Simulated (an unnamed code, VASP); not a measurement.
# Cross-check of Re (Rhenium) between VASP and the unnamed code, part 2 of 2

Aim: how closely do two programs agree when they are given the same cell, functional and k mesh? The cell is taken from a series of runs on this material, whose earlier steps may have relaxed, scaled, displaced or heated it; both programs get it as it stands.

VASP 6.6.1 and the unnamed code.

So far: The structure; VASP: relaxation of cell and atoms, r2SCAN with rVV10.

### Step 3. The unnamed code: relaxation of cell and atoms, r2SCAN with rVV10

Level of this step: the unnamed code beside VASP: Kohn-Sham DFT, plane waves, r2SCAN with rVV10 (unnamed code).

The unnamed code runs on its PAW soft_1 files.

The same cell, functional, mesh and smearing now go to the unnamed code, which takes its cutoff from its data sets.

input.yaml

```yaml
crystal:
  lattice:
    - [2.7509700169, 0.0, 0.0]
    - [-1.3754850084, 2.3824099197, 0.0]
    - [0.0, 0.0, 4.4410778747]
  atoms:
    - { symbol: Re, position: [0.3333333333, 0.6666666667, 0.25] }
    - { symbol: Re, position: [0.6666666667, 0.3333333333, 0.75] }
kpoints:
  mp_grid: { grid: [21, 21, 12] }
hamiltonian:
  xc: r2scan
  dispersion: rvv10
  pseudopotentials: { kind: paw, paw: { folder: soft_1 } }
scf:
  occupations: { method: methfessel_paxton, width: 0.2 }
output:
  forces: true
  stress: true
  eigenvalues: true
relax:
  adjacent_minimum: "off"
  f_tol: 0.001
  max_steps: 60
  cell: { stress_tol: 0.01 }
```

Run with:

```console
$ dft run input.yaml --threads 4 --pin off --max-ram 8192MiB --backend cpu --events-out ev --progress --plain --runs-dir out
```

Numbers of over 12 decimals in the logs are rounded to 6 here.

The log of the run:

```text
Engine: dft, x86_64-unknown-linux-gnu
Pseudopotentials: kind: paw
Pseudopotential: Re, paw, valence charge 15, recommended cutoff 500 eV (meta_gga), soft_1/Re.paw
Functional definition: r2SCAN+rVV10
  parameter k0 = 0.174
  parameter k1 = 0.065
  parameter a1 = 4.9479
  exchange = r2scan_x(k0 = k0, k1 = k1, a1 = a1)
  correlation = r2scan_c + rvv10(11.95, 0.0093)
Crystal: 2 atoms, lattice volume = 29.107 Å³
Basis set: ecut = 500 eV, 713 PW (Γ), exchange–correlation on 96×96×160 points (64 copies of the dense FFT grid, shifted against one another)
Bands: 19, of which v1, the nominal top of the filled ones, is band 15 counted from 1 (14 counted from 0)
Symmetry: 24 space group operations
Space group: P63/mmc (ITA 194), of the structure as read, at distance tolerance 3.1e-5 Å
k-points: 336 of 5292
Non-local potential: Re, projectors of the file, l = 0: 3, l = 1: 2, l = 2: 2, l = 3: 1
PAW form: soft (Blöchl's): semilocal exchange-correlation on the pseudo side does not see the compensation charge
rVV10 density: all electrons in the spheres
PAW frozen core: Re, regenerated for the run's functional (the file was generated under x = pbe(κ = 0.804, μ = 0.219515), c = pbe(β = 0.066725))
PAW one-centre angular grid: Re, 590 points (default); XC on 160 Gauss nodes
Initial density: superposition of atomic densities (chi_scale 0.1, normalization cell)
Initial wavefunctions: pseudopotential atomic-orbital guess
Functional: x = r2scan, c = r2scan + rvv10(b = 11.95, C = 0.0093); τ floored in thin density (d = 2e-4 eV/Å³)
iter 1 solved again at ethr=2.80e-3 eV; its pass at ethr=3.10e-3 eV (dr2=8.39e-1 eV) is discarded
SCF iter   1: F=—  HF=-21758.345356 eV  |F-HF|=—  |Δ(HF+E_count)|=         —  Δρ=5.62e-2  dr2=8.38e-1  dr2_τ=6.25e-2  ethr=2.80e-3  ⟨swp⟩=1.0  Hψ=35918  notcnv=0
preconditioner: auto → none  [metal: Δε(μ)=0.007 eV  Ē_g=6.712 eV  σ=0.200 eV  W_gap=0.03  n_scr=8 (ndim 8)  ℏωp=25.8 eV  f_vac=0.000  D(μ)=1.51/eV (n_scr^D=22)  sad-step TF]
SCF iter   2: F=—  HF=-21758.228959 eV  |F-HF|=—  |Δ(HF+E_count)|=   1.16e-1  S|Δr|=    0.00e0  Δρ=3.24e-2  dr2=2.60e-1  dr2_τ=1.83e-2  ethr=2.79e-3  ⟨swp⟩=3.0  Hψ=11657  notcnv=0
SCF iter   3: F=—  HF=-21758.185717 eV  |F-HF|=—  |Δ(HF+E_count)|=   4.32e-2  S|Δr|=    0.00e0  Δρ=2.78e-3  dr2=1.44e-3  dr2_τ=2.80e-4  ethr=8.68e-4  ⟨swp⟩=2.5  Hψ=12262  notcnv=0
SCF iter   4: F=—  HF=-21758.186695 eV  |F-HF|=—  |Δ(HF+E_count)|=   9.78e-4  S|Δr|=    0.00e0  Δρ=4.04e-4  dr2=4.23e-5  dr2_τ=8.15e-6  ethr=4.81e-6  ⟨swp⟩=2.1  Hψ=11826  notcnv=0
SCF iter   5: F=—  HF=-21758.186683 eV  |F-HF|=—  |Δ(HF+E_count)|=   1.22e-5  S|Δr|=    0.00e0  Δρ=3.76e-5  dr2=1.38e-7  dr2_τ=6.23e-8  ethr=1.41e-7  ⟨swp⟩=2.3  Hψ=10610  notcnv=0
SCF iter   6: F=-21758.186683 eV  HF=-21758.186683 eV  |F-HF|=8.91e-9  |Δ(HF+E_count)|=   2.90e-7  S|Δr|=    0.00e0  Δρ=8.00e-6  dr2=5.79e-9  dr2_τ=2.31e-9  ethr=3.33e-10  ⟨swp⟩=5.6  Hψ=28160  notcnv=0
SCF 1 converged in 6 iterations: F = -21758.186683 eV  dr2 = 5.79e-9
  greatest PAW one-centre occupation: 1.000 electrons in one spin orbital (limit 2), on the Re atom at site 1 (counted from 0), in its partial waves of l = 0
relax step   1: F+E_penalty+E_count = -21758.18668345 eV  Δ(F+E_penalty+E_count) = +0.000e0 eV  max|allowed force component| = 4.626e-17 eV/Å  Δτ_max = 0.0000 Å  P = +0.990 GPa  Ω = 29.107 Å³  (6 SCF iters, dr2 threshold 1.00e-7 eV, accepted)
[...]
relax step   2: F+E_penalty+E_count = -21758.18555771 eV  Δ(F+E_penalty+E_count) = +1.126e-3 eV  max|allowed force component| = 6.014e-17 eV/Å  Δτ_max = 0.0000 Å  P = -2.338 GPa  Ω = 29.354 Å³  energy of the carried Pulay correction = -1.910e-5 eV  (4 SCF iters, dr2 threshold 2.00e-7 eV, rejected (line search))
[...]
relax step   3: F+E_penalty+E_count = -21758.18701625 eV  Δ(F+E_penalty+E_count) = -3.328e-4 eV  max|allowed force component| = 6.939e-17 eV/Å  Δτ_max = 0.0000 Å  P = -0.023 GPa  Ω = 29.181 Å³  energy of the carried Pulay correction = -5.755e-6 eV  (7 SCF iters, accepted)
[...]
relax step   4: F+E_penalty+E_count = -21758.18701650 eV  Δ(F+E_penalty+E_count) = -2.566e-7 eV  max|allowed force component| = 6.939e-17 eV/Å  Δτ_max = 0.0000 Å  P = -0.001 GPa  Ω = 29.179 Å³  energy of the carried Pulay correction = -5.632e-6 eV  (2 SCF iters, dr2 threshold 1.75e-9 eV, accepted)
[...]
relax step   5: F+E_penalty+E_count = -21758.18702232 eV  Δ(F+E_penalty+E_count) = -5.813e-6 eV  max|allowed force component| = 6.939e-17 eV/Å  Δτ_max = 0.0000 Å  P = -0.001 GPa  Ω = 29.179 Å³  stress off target by 1.48e-3 GPa  SCF on the basis re-selected at this cell (its energy is not comparable with the rows above)  (5 SCF iters)
basis re-selected at this cell: Δ(F+E_penalty+E_count) = -5.813e-6 eV, ΔP = -0.000 GPa vs the last step (what re-selecting the basis moved, of the pressure what is left beyond the Pulay correction that the steps carried, after the strain that the cell walked since its last selection, with what the two solves' SCF thresholds leave and, on support functions, any second-order correction that the steps lacked; it is no m [...]
SCF converged after 5 iterations
Stability not checked: this state was not tested for a lower state beside it, because cold or Methfessel-Paxton smearing, or corrected tetrahedra, fill the levels in a way that the test cannot read (fill_not_monotonic; see scf.lower_state_search)
Free energy (F): -21758.187022 eV
Harris-Foulkes:  -21758.187022 eV  (|F-HF|=7.28e-12)
Internal energy: -21758.187565 eV  (E = F + TS)
E sigma→0 (E₀):  -21758.187158 eV
Entropy (-TS):   0.000543 eV (0.272 meV/atom)
Fermi energy:    24.049284 eV
--- Per-component energies (eV) ---
  E_band       = -166.849378
  E_kinetic    = 1047.581067
  E_local      = -1530.802111  (includes V_loc(G=0)·N_el)
  E_nonlocal   = 162.103553
  E_hartree    = 536.268236
  E_xc         = -668.886243
  E_vxc        = -642.368222  (∫ρ·V_xc dr)
  E_paw        = -17474.065166  (= ΣΔE_a)
  E_vpaw       = -309.448827  (= ΣTr[D̂ρ^β])
  E_aug_tail   = 0.000048  (compensation charges beyond the density's cutoff)
  E_vtau       = 33.548640  (kinetic-family band-sum trace: ∫τ·v_τ [+ j·A + Jᵃ·Aᵃ] dr)
  E_ewald      = -3829.444872
  E_core_change = -0.942077  (= ΣΔE_core)
  E_smearing   = 0.000543  (= −TS)
  E_closure    = 0.000000  (closes the sum)
  Σ components = -21758.187022   (vs F -21758.187022, Δ=0.00e0)
--- Forces (eV/Å), atoms counted from 1 ---
  atom   1  Re    -0.00000000    -0.00000000     0.00000000
  atom   2  Re     0.00000000     0.00000000    -0.00000000
  max |Σ_I F_I| component: 1.85e-17 eV/Å
--- Stress (GPa, compression-positive) ---
       -0.001478       0.000000      -0.000000
        0.000000      -0.001478       0.000000
       -0.000000       0.000000       0.000311
  P = ⅓ Tr σ = -0.0009 GPa (-0.009 kbar)
--- Band table (eV; the first three rows and the last of 336) ---
  k-point 0: bands = [... 11 lower, 22.4288, 22.4288, 23.3029, 23.3029, 24.3077, 24.3077, 24.5737, 27.6480]
  k-point 1: bands = [... 11 lower, 22.3830, 22.3830, 23.2472, 23.2472, 24.3252, 24.4341, 24.4341, 27.6593]
  k-point 2: bands = [... 11 lower, 22.2854, 22.2854, 23.0958, 23.0958, 23.6941, 24.7684, 24.7684, 27.6705]
  k-point 335: bands = [... 11 lower, 20.0972, 21.7578, 21.7578, 24.1302, 24.1302, 27.6266, 27.6266, 34.0945]
--- Relaxed structure (4 steps of the walk, 3 accepted, 1 SCFs on fresh bases) ---
  F+E_penalty+E_count = -21758.18702232 eV   max|allowed force component| = 6.939e-17 eV/Å   (the final SCF, on the basis selected at the relaxed cell)
  cell:  # Å, volume = 29.1790 Å³
    - [2.751436, -2.887234352036088e-11, 1.1807940724175398e-19]
    - [-1.375718, 2.382814, 0]
    - [1.9062361266601318e-19, 0, 4.450627]
  atoms:
    - { symbol: Re, position: [0.333333, 0.666667, 0.250000] }
    - { symbol: Re, position: [0.666667, 0.333333, 0.75] }
```

Run time: 2.8 min. Hardware: 4 threads of Intel Xeon at 2.50GHz (Skylake/Cascade Lake), shared host; peak memory 0.65 GiB.

### Step 4. Differences

Known differences besides the potentials themselves: VASP keeps PBE cores, the unnamed code makes them for the functional; the data sets hold 30 valence electrons in the unnamed code (on its PAW soft_1 files) and 14 in VASP; the cutoff is 500 eV in the unnamed code and 660 eV in VASP; the unnamed code adds a Pulay correction to the stress that steers its cell, VASP none. Total energies have different zeros and are not compared.

Compared:

```
                                         quantity  unnamed  VASP  difference
                                      volume (Å³)   29.18  29.31     -0.43 %
edge a after relaxation, in the typed setting (Å)   2.751  2.756     -0.15 %
edge c after relaxation, in the typed setting (Å)   4.451  4.457     -0.14 %
```

### Step 5. Results

| Quantity | Value |
| --- | --- |
| difference in volume (relaxation of cell and atoms, r2SCAN with rVV10) | -0.43 % |

What this shows: The difference in volume is -0.43 % (relaxation of cell and atoms, r2SCAN with rVV10), within the 1.2 % picked in this series as the mark of a large difference, as far as the stopping tolerances let one tell. The data sets hold unlike numbers of valence electrons (30 in the unnamed code and 14 in VASP), so part of the differences may come from the potentials. Such differences can come from data sets, numerical settings and the points named under the comparisons, not from the functional's error against experiment.

[Lines on the potential files, build, host, timing and source positions are cut from VASP's logs without a mark.]

[Logs are printed without paths, hosts, clocks, repeated set-up lines and the standing remarks that a program may print on its own settings, such as how far it seeks lower states.]

[Hosts, paths, dates, database ids (printed as entryN), source tags and the programs' standing remarks are cut or masked in the printed files.]

[VASP runs that did not converge can be left out without a line of their own.]
